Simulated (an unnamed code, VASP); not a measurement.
**Cross-check of BaS between VASP and the unnamed code**

Aim: how closely do two programs agree when they are given the same cell, functional and k mesh?

Method: plane waves, with VASP 6.6.1 beside it; band structure at HSE06, spin-orbit coupling, in the unnamed code.

## 1. Starting point

Symmetry: Fm-3m, No. 225, cubic system. Conventional cell: a = 6.388 Å, b = 6.388 Å, c = 6.388 Å, α = 90.00°, β = 90.00°, γ = 90.00°. Ba has 6 S at 3.19 Å nearest. Nearest to S lie 6 Ba at 3.19 Å. Farther neighbours and most contacts between anions are not listed.

Structure file:

```cif
data_structure
_symmetry_space_group_name_H-M 'P 1'
_symmetry_Int_Tables_number 1
_cell_length_a 4.5166
_cell_length_b 4.5166
_cell_length_c 4.5166
_cell_angle_alpha 60.000
_cell_angle_beta 60.000
_cell_angle_gamma 60.000
_cell_volume 65.15
loop_
_atom_site_label
_atom_site_type_symbol
_atom_site_fract_x
_atom_site_fract_y
_atom_site_fract_z
_atom_site_occupancy
Ba1 Ba 0.00000 0.00000 0.00000 1
S2 S 0.50000 0.50000 0.50000 1
```

## 2. VASP: band structure, HSE06, spin-orbit coupling

Levels along a path test the potential and the projectors away from the mesh points.

Lines of VASP's logs that name or quote its potential files are left out.

Input file INCAR:

```
SYSTEM = BaS
PREC = Accurate
ENCUT = 350
EDIFF = 1E-06
NELM = 100
ISMEAR = 0
SIGMA = 0.03
LREAL = .FALSE.
ALGO = Normal
LHFCALC = .TRUE.
AEXX = 0.25
GGA = PE
HFSCREEN = 0.2
LASPH = .TRUE.
LNONCOLLINEAR = .TRUE.
MAGMOM = 0 0 0 0 0 0
NBANDS = 28
GGA_COMPAT = .FALSE.
LSORBIT = .TRUE.
PRECFOCK = Fast
LORBIT = 11
LWAVE = .FALSE.
LCHARG = .FALSE.
KPAR = 4
```

Input file POSCAR:

```
BaS
1.0
    0.0000000000      3.1937500000      3.1937500000
    3.1937500000      0.0000000000      3.1937500000
    3.1937500000      3.1937500000      0.0000000000
Ba S
1 1
Direct
    0.0000000000      0.0000000000      0.0000000000
    0.5000000000      0.5000000000      0.5000000000
```

Input file KPOINTS:

```
Automatic mesh
0
Gamma
4 4 4
0 0 0
```

Input file KPOINTS_OPT:

```
Line mode
10
Line-mode
Reciprocal
  0.00000000   0.00000000   0.00000000 GAMMA
  0.50000000   0.00000000   0.50000000 X

  0.50000000   0.00000000   0.50000000 X
  0.50000000   0.25000000   0.75000000 W

  0.50000000   0.25000000   0.75000000 W
  0.37500000   0.37500000   0.75000000 K

  0.37500000   0.37500000   0.75000000 K
  0.00000000   0.00000000   0.00000000 GAMMA

  0.00000000   0.00000000   0.00000000 GAMMA
  0.50000000   0.50000000   0.50000000 L

  0.50000000   0.50000000   0.50000000 L
  0.62500000   0.25000000   0.62500000 U

  0.62500000   0.25000000   0.62500000 U
  0.50000000   0.25000000   0.75000000 W

  0.50000000   0.25000000   0.75000000 W
  0.50000000   0.50000000   0.50000000 L

  0.50000000   0.50000000   0.50000000 L
  0.37500000   0.37500000   0.75000000 K

  0.62500000   0.25000000   0.62500000 U
  0.50000000   0.00000000   0.50000000 X
```

The projector-augmented-wave data sets are Ba_sv and S (PBE family, release 64).

Command:

```console
$ mpirun -np 4 vasp_ncl
```

Numbers of over 12 decimals in the logs are rounded to 6 here.

Log:

```text
[banner, memory and clock lines left out]
running    4 mpi-ranks, on    1 nodes
 distrk:  each k-point on    1 cores,    4 groups
 distr:  one band on    1 cores,    1 groups

 POSCAR found type information on POSCAR BaS
 POSCAR found :  2 types and       2 ions
 LDA part: xc-table for (Slater+PW92), standard interpolation
 found WAVECAR, reading the header
 POSCAR, INCAR and KPOINTS ok, starting setup
 FFT: planning ... GRIDC
 FFT: planning ... GRID_SOFT
 FFT: planning ... GRID
 reading WAVECAR
 the WAVECAR file was read successfully
 initial charge from wavefunction
 entering main loop
       N       E                     dE             d eps       ncg     rms          rms(c)
DAV:   1    -0.117548077832E+02   -0.11755E+02   -0.45539E-01   456   0.579E+00    0.244E+00
DAV:   2    -0.117570573378E+02   -0.22496E-02   -0.34150E-02   536   0.113E+00    0.159E+00
DAV:   3    -0.117535620602E+02    0.34953E-02   -0.60319E-03   492   0.507E-01    0.103E+00
DAV:   4    -0.117534593183E+02    0.10274E-03   -0.16661E-03   508   0.235E-01    0.748E-01
DAV:   5    -0.117533570110E+02    0.10231E-03   -0.12018E-04   564   0.714E-02    0.434E-01
DAV:   6    -0.117533006022E+02    0.56409E-04   -0.36221E-05   488   0.425E-02    0.231E-01
DAV:   7    -0.117532883103E+02    0.12292E-04   -0.15482E-05   500   0.285E-02    0.115E-01
DAV:   8    -0.117532854543E+02    0.28560E-05   -0.40808E-06   512   0.170E-02    0.574E-02
DAV:   9    -0.117532852385E+02    0.21580E-06   -0.17443E-06   476   0.113E-02
   1 F= -.11753285E+02 E0= -.11753285E+02  d E =-.883268E-21  mag=     0.0000    -0.0000     0.0000
 Start KPOINTS_OPT (optional k-point list driver)
k-point batch [1-8\100]
       N       E                     dE             ncg
DAV:   1    -0.343838060384E+03   -0.14565E+04      448
DAV:   2    -0.103668165709E+04   -0.69284E+03      572
DAV:   3    -0.111388037015E+04   -0.77199E+02      600
DAV:   4    -0.111629098188E+04   -0.24106E+01      604
DAV:   5    -0.111633453659E+04   -0.43555E-01      568
DAV:   6    -0.111633518147E+04   -0.64488E-03      656
DAV:   7    -0.111633519696E+04   -0.15492E-04      492
DAV:   8    -0.111633519736E+04   -0.39453E-06      344
[...]
k-point batch [97-100\100]
       N       E                     dE             ncg
DAV:   1     0.137113968453E+04   -0.18885E+04      224
DAV:   2     0.103385534242E+04   -0.33728E+03      300
DAV:   3     0.100041178292E+04   -0.33444E+02      288
DAV:   4     0.999540302365E+03   -0.87148E+00      356
DAV:   5     0.999522507452E+03   -0.17795E-01      320
DAV:   6     0.999522077586E+03   -0.42987E-03      336
DAV:   7     0.999522066301E+03   -0.11285E-04      280
DAV:   8     0.999522066038E+03   -0.26330E-06      232
```

OUTCAR, selected parts (step 2):

```text
ion  position               nearest neighbor table
   1  0.000  0.000  0.000-   2 3.19   2 3.19   2 3.19   2 3.19   2 3.19   2 3.19
   2  0.500  0.500  0.500-   1 3.19   1 3.19   1 3.19   1 3.19   1 3.19   1 3.19

  LATTYP: Found a face centered cubic cell.
 ALAT       =     6.3875000000

 Subroutine GETGRP returns: Found 48 space group operations
 (whereof 48 operations were pure point group operations)

The static configuration has the point symmetry O_h .

 Found      8 irreducible k-points:

   k-points           NKPTS =      8   k-points in BZ     NKDIM =     64   number of bands    NBANDS=     28

   dimension x,y,z NGX =    28 NGY =   28 NGZ =   28
   dimension x,y,z NGXF=    56 NGYF=   56 NGZF=   56

   ENCUT  =  350.0 eV  25.72 Ry    5.07 a.u.   6.89  6.89  6.89*2*pi/ulx,y,z

   NELECT =      16.0000    total number of electrons

 k-points in reciprocal lattice and weights: Automatic mesh
   0.00000000  0.00000000  0.00000000       0.016
   0.25000000  0.00000000  0.00000000       0.125
   0.50000000  0.00000000  0.00000000       0.062
   0.25000000  0.25000000  0.00000000       0.094
   0.50000000  0.25000000  0.00000000       0.375
  -0.25000000  0.25000000  0.00000000       0.188
   0.50000000  0.50000000  0.00000000       0.047
  -0.25000000  0.50000000  0.25000000       0.094

  exchange ACFDT corr.  =         0.00000000  see jH, gK, PRB 81, 115126

 average (electrostatic) potential at core
       1 -33.2385       2 -84.0063

 E-fermi :   1.0319

 k-point     1 :       0.0000    0.0000    0.0000
  band No.  band energies     occupation
    ...
     12       0.6765      1.00000
     13       0.8399      1.00000
     14       0.8399      1.00000
     15       0.8399      1.00000
     16       0.8399      1.00000
     17       5.3847      0.00000
     18       5.3847      0.00000
     19       5.6993      0.00000
     20       5.6993      0.00000
     21       5.6993      0.00000
    ...

 k-point     2 :       0.2500    0.0000    0.0000
  band No.  band energies     occupation
    ...
     12      -0.4239      1.00000
     13       0.0985      1.00000
     14       0.0985      1.00000
     15       0.1624      1.00000
     16       0.1624      1.00000
     17       5.9201      0.00000
     18       5.9201      0.00000
     19       6.6502      0.00000
     20       6.6502      0.00000
     21       6.6747      0.00000
    ...

 k-point     3 :       0.5000    0.0000    0.0000
  band No.  band energies     occupation
    ...
     12      -1.2908      1.00000
     13      -0.3931      1.00000
     14      -0.3931      1.00000
     15      -0.3517      1.00000
     16      -0.3517      1.00000
     17       7.4483      0.00000
     18       7.4483      0.00000
     19       7.5083      0.00000
     20       7.5083      0.00000
     21       8.3302      0.00000
    ...

  energy-cutoff  :      350.00
  volume of cell :       65.15
      direct lattice vectors                 reciprocal lattice vectors
     0.000000000  3.193750000  3.193750000    -0.156555773  0.156555773  0.156555773
     3.193750000  0.000000000  3.193750000     0.156555773 -0.156555773  0.156555773
     3.193750000  3.193750000  0.000000000     0.156555773  0.156555773 -0.156555773

 POSITION                                       TOTAL-FORCE (eV/Angst)
 -----------------------------------------------------------------------------------
      0.00000      0.00000      0.00000         0.000000     -0.000000      0.000000
      3.19375      3.19375      3.19375        -0.000000      0.000000      0.000000
 -----------------------------------------------------------------------------------
    total drift:                                0.000001     -0.000006      0.000003

  FREE ENERGIE OF THE ION-ELECTRON SYSTEM (eV)
  ---------------------------------------------------
  free  energy   TOTEN  =       -11.7532852385 eV

  energy  without entropy=      -11.7532852385  energy(sigma->0) =      -11.75328524

 Spin-Orbit-Coupling matrix elements
 Ion:    1  E_soc:     -0.3835576
 Ion:    2  E_soc:     -0.0022619

 total charge
# of ion       s       p       d       tot
------------------------------------------
    1        2.008   5.625   0.248   7.880
    2        1.313   2.450   0.000   3.763
--------------------------------------------------
tot          3.321   8.074   0.248  11.643

 magnetization (x)
# of ion       s       p       d       tot
------------------------------------------
    1       -0.000   0.000   0.000  -0.000
    2        0.000   0.000   0.000   0.000
--------------------------------------------------
tot          0.000   0.000   0.000   0.000

 magnetization (y)
# of ion       s       p       d       tot
------------------------------------------
    1        0.000   0.000  -0.000  -0.000
    2       -0.000   0.000   0.000  -0.000
--------------------------------------------------
tot         -0.000   0.000  -0.000  -0.000

 magnetization (z)
# of ion       s       p       d       tot
------------------------------------------
    1        0.000  -0.000   0.000   0.000
    2        0.000   0.000   0.000   0.000
--------------------------------------------------
tot          0.000  -0.000   0.000   0.000

[... 3 further parts left out ...]
```

The k-mesh is coarse for exact exchange; levels may shift by about 0.1 eV on a finer one. Harder data sets than Ba_sv exist (the GW ones), and pressures, volumes and forces can shift noticeably with them.

(Part 1 of 2 ends here.)

[Lines on the potential files, build, host, timing and source positions are cut from VASP's logs without a mark.]

[Logs are printed without paths, hosts, clocks, repeated set-up lines and the standing remarks that a program may print on its own settings, such as how far it seeks lower states.]

[Hosts, paths, dates, database ids (printed as entryN), source tags and the programs' standing remarks are cut or masked in the printed files.]
